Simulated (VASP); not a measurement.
# TbFeSi (P4/nmm) in VASP: band structure with PBE

Aim: the band structure of TbFeSi with PBE.

Everything below comes from runs of VASP 6.6.1. Logs are shortened: lines on timing, memory, paths and dates and some standing lists are left out, and cuts for length are marked.

## 1. The crystal as given

It takes space group P4/nmm (No. 129, tetragonal). The conventional cell has a = 4.046 Å, b = 4.046 Å, c = 6.442 Å, α = 90.00°, β = 90.00°, γ = 90.00°. Around Tb (site symmetry 4mm) lie 4 Fe at 2.85 Å and 5 Si at 2.99 to 3.15 Å. Fe (site symmetry -4m2) is surrounded by 4 Si at 2.32 Å. Si (site symmetry 4mm) has 4 Fe at 2.32 Å as nearest neighbours.

The cell comes from a database or a generator and needn't be the stable form of this composition.

## 2. Band structure, PBE, collinear spin, ferromagnetic start

File INCAR:

```
SYSTEM = TbFeSi
PREC     = Accurate       ! precision mode
ENCUT    = 520            ! plane-wave cutoff, eV
EDIFF    = 1E-6           ! SCF threshold, eV
ISMEAR   = -1             ! smearing method
SIGMA    = 0.05           ! smearing width, eV
LREAL    = .False.        ! projectors in reciprocal space
LASPH    = .True.         ! aspherical terms in the spheres
NELM     = 100            ! most SCF steps
ALGO     = Normal         ! electronic algorithm
ISIF     = 2              ! what is computed and relaxed
LWAVE    = .False.        ! write WAVECAR
LCHARG   = .False.        ! write CHGCAR
ISPIN    = 2              ! spin polarisation
MAGMOM   = 6 6 3 3 0 0    ! initial moments
LORBIT   = 11             ! projections on sites
LMAXMIX  = 6              ! l up to which the mixer works
GGA      = PE             ! functional
NBANDS   = 34             ! bands
```

File KPOINTS:

```
Automatic mesh
0
Gamma
  7 7 4
  0 0 0
```

File POSCAR:

```
TbFeSi
1.0
    4.0457813900      0.0000000000      0.0000000000
    0.0000000000      4.0457813900      0.0000000000
    0.0000000000      0.0000000000      6.4418409100
Tb Fe Si
2 2 2
Direct
    0.5000000000      0.0000000000      0.6877708800
    0.0000000000      0.5000000000      0.3122291200
    0.5000000000      0.5000000000      0.0000000000
    0.0000000000      0.0000000000      0.0000000000
    0.5000000000      0.0000000000      0.1766830200
    0.0000000000      0.5000000000      0.8233169800
```

File KPOINTS_OPT:

```
path GXMGZRAZ,XR,MA
15
line-mode
reciprocal
 0.0000000000  0.0000000000  0.0000000000  G
 0.0000000000  0.5000000000  0.0000000000  X

 0.0000000000  0.5000000000  0.0000000000  X
 0.5000000000  0.5000000000  0.0000000000  M

 0.5000000000  0.5000000000  0.0000000000  M
 0.0000000000  0.0000000000  0.0000000000  G

 0.0000000000  0.0000000000  0.0000000000  G
 0.0000000000  0.0000000000  0.5000000000  Z

 0.0000000000  0.0000000000  0.5000000000  Z
 0.0000000000  0.5000000000  0.5000000000  R

 0.0000000000  0.5000000000  0.5000000000  R
 0.5000000000  0.5000000000  0.5000000000  A

 0.5000000000  0.5000000000  0.5000000000  A
 0.0000000000  0.0000000000  0.5000000000  Z

 0.0000000000  0.5000000000  0.0000000000  X
 0.0000000000  0.5000000000  0.5000000000  R

 0.5000000000  0.5000000000  0.0000000000  M
 0.5000000000  0.5000000000  0.5000000000  A
```

Potentials or basis: VASP PAW PBE potentials, release 64 (Tb_3, Fe, Si), 4f in core.

The run is started by

```bash
cat potpaw_PBE.64/Tb_3/POTCAR potpaw_PBE.64/Fe/POTCAR potpaw_PBE.64/Si/POTCAR > POTCAR
mpirun -np 1 vasp_std > vasp.out
```

OUTCAR:

```text
SYSTEM = TbFeSi
   PREC = Accurate
   ENCUT = 520
   EDIFF = 1E-6
   ISMEAR = -1
   LREAL = .False.
   LASPH = .True.
   NELM = 100
   ISIF = 2
   ISPIN = 2
   LORBIT = 11
   GGA = PE

 ion  position               nearest neighbor table
   1  0.500  0.000  0.688-   3 2.85   4 2.85   3 2.85   4 2.85   6 2.99   6 2.99   6 2.99   6 2.99
                             5 3.15   5 3.29   2 3.75   2 3.75   2 3.75   2 3.75
   2  0.000  0.500  0.312-   3 2.85   4 2.85   4 2.85   3 2.85   5 2.99   5 2.99   5 2.99   5 2.99
                             6 3.15   6 3.29   1 3.75   1 3.75   1 3.75   1 3.75
   3  0.500  0.500  0.000-   5 2.32   6 2.32   5 2.32   6 2.32   1 2.85   1 2.85   2 2.85   2 2.85
                             4 2.86   4 2.86   4 2.86   4 2.86
   4  0.000  0.000  0.000-   5 2.32   6 2.32   6 2.32   5 2.32   2 2.85   1 2.85   1 2.85   2 2.85
                             3 2.86   3 2.86   3 2.86   3 2.86
   5  0.500  0.000  0.177-   3 2.32   4 2.32   3 2.32   4 2.32   2 2.99   2 2.99   2 2.99   2 2.99
                             1 3.15   1 3.29
   6  0.000  0.500  0.823-   3 2.32   4 2.32   4 2.32   3 2.32   1 2.99   1 2.99   1 2.99   1 2.99
                             2 3.15   2 3.29

  LATTYP: Found a simple tetragonal cell.
 ALAT       =     4.0457813900
 C/A-ratio  =     1.5922365271

  Lattice vectors:

 A1 = (   4.0457813900,   0.0000000000,   0.0000000000)
 A2 = (   0.0000000000,   4.0457813900,   0.0000000000)
 A3 = (   0.0000000000,   0.0000000000,   6.4418409100)

Analysis of symmetry for initial positions (statically):
=====================================================================
 Subroutine PRICEL returns:
 Original cell was already a primitive cell.

 Routine SETGRP: Setting up the symmetry group for a
 simple tetragonal supercell.

 Subroutine GETGRP returns: Found 16 space group operations
 (whereof  8 operations were pure point group operations)
 out of a pool of 16 trial point group operations.

The static configuration has the point symmetry D_2d.
 The point group associated with its full space group is D_4h.

Analysis of symmetry for dynamics (positions and initial velocities):
=====================================================================
 Subroutine PRICEL returns:
 Original cell was already a primitive cell.

 Routine SETGRP: Setting up the symmetry group for a
 simple tetragonal supercell.

 Subroutine GETGRP returns: Found 16 space group operations
 (whereof  8 operations were pure point group operations)
 out of a pool of 16 trial point group operations.

The dynamic configuration has the point symmetry D_2d.
 The point group associated with its full space group is D_4h.

Analysis of structural, dynamic, and magnetic symmetry:
=====================================================================
 Subroutine PRICEL returns:
 Original cell was already a primitive cell.

 Routine SETGRP: Setting up the symmetry group for a
 simple tetragonal supercell.

 Subroutine GETGRP returns: Found 16 space group operations
 (whereof  8 operations were pure point group operations)
 out of a pool of 16 trial point group operations.

The overall configuration has the point symmetry D_2d.
 The point group associated with its full space group is D_4h.

 Subroutine INISYM returns: Found 16 space group operations
 (whereof  8 operations are pure point group operations),
 and found     1 'primitive' translations

----------------------------------------------------------------------------------------

                                     Primitive cell

  volume of cell :     105.4423

  direct lattice vectors                    reciprocal lattice vectors
     4.045781390  0.000000000  0.000000000     0.247171042  0.000000000  0.000000000
     0.000000000  4.045781390  0.000000000     0.000000000  0.247171042  0.000000000
     0.000000000  0.000000000  6.441840910     0.000000000  0.000000000  0.155235128

  length of vectors
     4.045781390  4.045781390  6.441840910     0.247171042  0.247171042  0.155235128

  position of ions in fractional coordinates (direct lattice)
     0.500000000  0.000000000  0.687770880
     0.000000000  0.500000000  0.312229120
     0.500000000  0.500000000  0.000000000
     0.000000000  0.000000000  0.000000000
     0.500000000  0.000000000  0.176683020
     0.000000000  0.500000000  0.823316980

  ion indices of the primitive-cell ions
[... 63 lines left out ...]
   total plane-waves  NPLWV =  43200
   dimension x,y,z NGX =    30 NGY =   30 NGZ =   48
   dimension x,y,z NGXF=    60 NGYF=   60 NGZF=   96
   ions per type =               2   2   2
   NGX,Y,Z   is equivalent  to a cutoff of  12.33, 12.33, 12.39 a.u.
   NGXF,Y,Z  is equivalent  to a cutoff of  24.65, 24.65, 24.77 a.u.
 SYSTEM =  TbFeSi
   PREC   = accura    normal or accurate (medium, high low for compatibility)
   ISTART =      0    job   : 0-new  1-cont  2-samecut
   ICHARG =      2    charge: 1-file 2-atom 10-const
   ISPIN  =      2    spin polarized calculation?
   LNONCOLLINEAR =      F non collinear calculations
   LSORBIT =      F    spin-orbit coupling
   LASPH  =      T    aspherical Exc in radial PAW
   ENCUT  =  520.0 eV  38.22 Ry    6.18 a.u.   7.52  7.52 11.98*2*pi/ulx,y,z
   NELM   =    100;   NELMIN=  2; NELMDL= -5     # of ELM steps
   EDIFF  = 0.1E-05   stopping-criterion for ELM
   LREAL  =      F    real-space projection
   EDIFFG = 0.1E-04   stopping-criterion for IOM
   NSW    =      0    number of steps for IOM
   IBRION =     -1    ionic relax: 0-MD 1-quasi-New 2-CG
   NFREE  =      0    steps in history (QN), initial steepest desc. (CG)
   ISIF   =      2    stress and relaxation
   ISYM   =      2    0-nonsym 1-usesym 2-fastsym
   POTIM  = 0.5000    time-step for ionic-motion
   TEBEG  =    0.0;   TEEND  =   0.0 temperature during run
   PSTRESS=    0.0 pullay stress
   NELECT =      42.0000    total number of electrons
   NUPDOWN=      -1.0000    fix difference up-down
   EMIN   =  10.00;   EMAX   =-10.00  energy-range for DOS
   EFERMI =   0.00;   METHOD = LEGACY
   ISMEAR =    -1;   SIGMA  =   0.05  broadening in eV -4-tet -1-fermi 0-gaus
   EFERMI_NEDOS =   21; number of points for ismear=-14 and -15
   IALGO  =     38    algorithm
   IMIX   =      4    mixing-type and parameters
     AMIX     =   0.40;   BMIX     =  1.00
     AMIX_MAG =   1.60;   BMIX_MAG =  1.00
  volume/ion in A,a.u.               =      17.57       118.59
  Fermi-wavevector in a.u.,A,eV,Ry     =   1.204536  2.276242 19.740776  1.450906
  Thomas-Fermi vector in A             =   2.340258
   LORBIT       =     11    0 simple, 1 ext, 2 COOP (PROOUT), +10 PAW based schemes
   GGA     = PE    functional components
   LHFCALC =     F    Hartree Fock is set to
   AEXX    =    0.0000 exact exchange contribution
   IVDW    =     0    specifies the selected vdW correction
   LEPSILON=     F    determine dielectric tensor
   LRPA    =     F    only Hartree local field effects (RPA)
 spin polarized calculation
  energy-cutoff  :      520.00
  volume of cell :      105.44
 maximum number of plane-waves:      2868
 NGX is ok and might be reduce to    30
   NGX = 15   NGY = 15   NGZ = 23

 number of electron      42.0000014 magnetization       1.2151779

 number of electron      42.0000014 magnetization      -0.0051672

 Free energy of the ion-electron system (eV)
  ---------------------------------------------------
  ext. energy  EPLUGINS =         0.00000000
  ---------------------------------------------------
  free energy    TOTEN  =       -40.26852404 eV

  energy without entropy =      -40.21981970  energy(sigma->0) =      -40.24417187

 E-fermi :   5.7154     XC(G=0): -11.1718

 val. band max:        5.7104074707   @ k =   0.1429   0.0000   0.5000
 cond. band min:       5.7210568510   @ k =   0.4286   0.2857   0.5000
 fundamental gap:      0.0106493803
 Fermi energy:         5.7153743830

 spin component 1

 k-point     1 :       0.0000    0.0000    0.0000
  band No.  band energies     occupation
      1     -16.4482      1.00000
      2     -16.3216      1.00000
      3     -16.3216      1.00000
      4     -16.2421      1.00000
      5     -16.2117      1.00000
      6     -16.2117      1.00000
[... 853 lines left out ...]
     32      11.0191      0.00000
     33      11.2909      0.00000

 [... further k-points ...]

 spin component 2

 k-point     1 :       0.0000    0.0000    0.0000
  band No.  band energies     occupation
      1     -16.4483      1.00000
      2     -16.3217      1.00000
      3     -16.3217      1.00000
      4     -16.2421      1.00000
      5     -16.2118      1.00000
      6     -16.2118      1.00000
[... 853 lines left out ...]
     32      11.0185      0.00000
     33      11.2906      0.00000

 [... further k-points ...]

 [bands above 33 left out]

------------------------ aborting loop because EDIFF is reached ----------------------------------------

  FORCE on cell =-STRESS in cart. coord.  units (eV):
  Direction    XX          YY          ZZ          XY          YZ          ZX
  --------------------------------------------------------------------------------------
  -------------------------------------------------------------------------------------
  Total        0.9802578      0.9802578      2.1965172      0.0000000      0.0000000      0.0000000
  in kB       14.8948481     14.8948481     33.3756991      0.0000000      0.0000000      0.0000000
  external PRESSURE =      21.0551318 kB  Pullay stress =       0.0000000 kB

 VOLUME and BASIS-vectors are now :
 -----------------------------------------------------------------------------
  energy-cutoff  :      520.00
  volume of cell :      105.44
      direct lattice vectors                 reciprocal lattice vectors
     4.045781390  0.000000000  0.000000000     0.247171042  0.000000000  0.000000000
     0.000000000  4.045781390  0.000000000     0.000000000  0.247171042  0.000000000
     0.000000000  0.000000000  6.441840910     0.000000000  0.000000000  0.155235128

 POSITION                                       TOTAL-FORCE (eV/Angst)
 -----------------------------------------------------------------------------------
      2.02289      0.00000      4.43051         0.000000     -0.000000     -0.305550
      0.00000      2.02289      2.01133        -0.000000      0.000000      0.305550
      2.02289      2.02289      0.00000        -0.000000      0.000000      0.000000
      0.00000      0.00000      0.00000         0.000000     -0.000000      0.000000
      2.02289      0.00000      1.13816         0.000000      0.000000      0.246600
      0.00000      2.02289      5.30368        -0.000000     -0.000000     -0.246600
 -----------------------------------------------------------------------------------
    total drift:                                0.000000      0.000000     -0.000000

  FREE ENERGIE OF THE ION-ELECTRON SYSTEM (eV)
  ---------------------------------------------------
  free  energy   TOTEN  =       -40.2685240439 eV

  energy  without entropy=      -40.2198197007  energy(sigma->0) =      -40.24417187

 total charge

# of ion       s       p       d       tot
------------------------------------------
    1        0.322   6.514   1.288   8.124
    2        0.322   6.514   1.288   8.124
    3        0.467   0.552   6.507   7.526
    4        0.467   0.552   6.507   7.526
    5        0.757   0.943   0.000   1.700
    6        0.757   0.943   0.000   1.700
--------------------------------------------------
tot          3.093  16.019  15.589  34.701

 magnetization (x)

# of ion       s       p       d       tot
------------------------------------------
    1       -0.000  -0.000  -0.000  -0.000
    2       -0.000  -0.000  -0.000  -0.000
    3       -0.000  -0.000  -0.001  -0.002
    4       -0.000  -0.000  -0.001  -0.002
    5        0.000   0.000   0.000   0.000
    6        0.000   0.000   0.000   0.000
--------------------------------------------------
tot         -0.000  -0.000  -0.003  -0.003
```

It took 5.4 min on 1 thread of Intel Xeon 6975P-C (Granite Rapids), shared host; peak memory 0.43 GiB.

Results:

| Property | Result |
| --- | --- |
| Free energy | -40.2685 eV |
| Pressure | 2.1 GPa |
| Largest force | 0.306 eV/Å |
| Band gap along the path | none (metal or under the smearing width) |
| Net moment | -0.01 μB per cell |
| Valence electrons inside the program's atomic spheres | Tb 8.12; Fe 7.53; Si 1.70 |

Forces in eV/Å, atoms in the order of the input:
```
Tb   0.000  0.000 -0.306
Tb   0.000  0.000  0.306
Fe   0.000  0.000  0.000
Fe   0.000  0.000  0.000
Si   0.000  0.000  0.247
Si   0.000  0.000 -0.247
```

Levels at the corners of the path, in eV from the Fermi level:
Spin up:
| point | band 18 | band 19 | band 20 | band 21 | band 22 | band 23 | band 24 | band 25 |
| --- | --- | --- | --- | --- | --- | --- | --- | --- |
| Γ | -0.42 | -0.27 | -0.17 | 0.56 | 0.58 | 1.23 | 1.37 | 2.75 |
| X | -1.51 | -0.80 | -0.80 | -0.23 | -0.23 | 1.21 | 1.21 | 2.80 |
| X | -1.51 | -0.80 | -0.80 | -0.23 | -0.23 | 1.21 | 1.21 | 2.80 |
| M | -1.29 | -0.51 | -0.51 | -0.44 | -0.44 | 0.19 | 0.19 | 0.98 |
| M | -1.29 | -0.51 | -0.51 | -0.44 | -0.44 | 0.19 | 0.19 | 0.98 |
| Γ | -0.42 | -0.27 | -0.17 | 0.56 | 0.58 | 1.23 | 1.37 | 2.75 |
| Γ | -0.42 | -0.27 | -0.17 | 0.56 | 0.58 | 1.23 | 1.37 | 2.75 |
| Z | -0.30 | -0.30 | -0.16 | 0.09 | 0.58 | 1.29 | 1.98 | 1.98 |
| Z | -0.30 | -0.30 | -0.16 | 0.09 | 0.58 | 1.29 | 1.98 | 1.98 |
| R | -1.11 | -0.88 | -0.88 | 0.59 | 0.59 | 0.77 | 0.77 | 1.98 |
| R | -1.11 | -0.88 | -0.88 | 0.59 | 0.59 | 0.77 | 0.77 | 1.98 |
| A | -0.92 | -0.45 | -0.45 | -0.36 | -0.36 | 0.32 | 0.32 | 0.96 |
| A | -0.92 | -0.45 | -0.45 | -0.36 | -0.36 | 0.32 | 0.32 | 0.96 |
| Z | -0.30 | -0.30 | -0.16 | 0.09 | 0.58 | 1.29 | 1.98 | 1.98 |
| X | -1.51 | -0.80 | -0.80 | -0.23 | -0.23 | 1.21 | 1.21 | 2.80 |
| R | -1.11 | -0.88 | -0.88 | 0.59 | 0.59 | 0.77 | 0.77 | 1.98 |
| M | -1.29 | -0.51 | -0.51 | -0.44 | -0.44 | 0.19 | 0.19 | 0.98 |
| A | -0.92 | -0.45 | -0.45 | -0.36 | -0.36 | 0.32 | 0.32 | 0.96 |
Spin down:
```tsv
point	band 18	band 19	band 20	band 21	band 22	band 23	band 24	band 25
Γ	-0.42	-0.27	-0.17	0.56	0.58	1.23	1.37	2.75
X	-1.51	-0.80	-0.80	-0.23	-0.23	1.21	1.21	2.80
X	-1.51	-0.80	-0.80	-0.23	-0.23	1.21	1.21	2.80
M	-1.29	-0.51	-0.51	-0.44	-0.44	0.19	0.19	0.98
M	-1.29	-0.51	-0.51	-0.44	-0.44	0.19	0.19	0.98
Γ	-0.42	-0.27	-0.17	0.56	0.58	1.23	1.37	2.75
Γ	-0.42	-0.27	-0.17	0.56	0.58	1.23	1.37	2.75
Z	-0.31	-0.31	-0.16	0.09	0.58	1.29	1.98	1.98
Z	-0.31	-0.31	-0.16	0.09	0.58	1.29	1.98	1.98
R	-1.11	-0.88	-0.88	0.59	0.59	0.77	0.77	1.98
R	-1.11	-0.88	-0.88	0.59	0.59	0.77	0.77	1.98
A	-0.92	-0.45	-0.45	-0.36	-0.36	0.32	0.32	0.96
A	-0.92	-0.45	-0.45	-0.36	-0.36	0.32	0.32	0.96
Z	-0.31	-0.31	-0.16	0.09	0.58	1.29	1.98	1.98
X	-1.51	-0.80	-0.80	-0.23	-0.23	1.21	1.21	2.80
R	-1.11	-0.88	-0.88	0.59	0.59	0.77	0.77	1.98
M	-1.29	-0.51	-0.51	-0.44	-0.44	0.19	0.19	0.98
A	-0.92	-0.45	-0.45	-0.36	-0.36	0.32	0.32	0.96
```

Caveat: the magnetic or orbital state may not be the lowest; spin-orbit coupling is left out, which moves the levels of the heavy elements; the 4f electrons are frozen in the core as for a trivalent ion, so they carry no moment and show no levels.
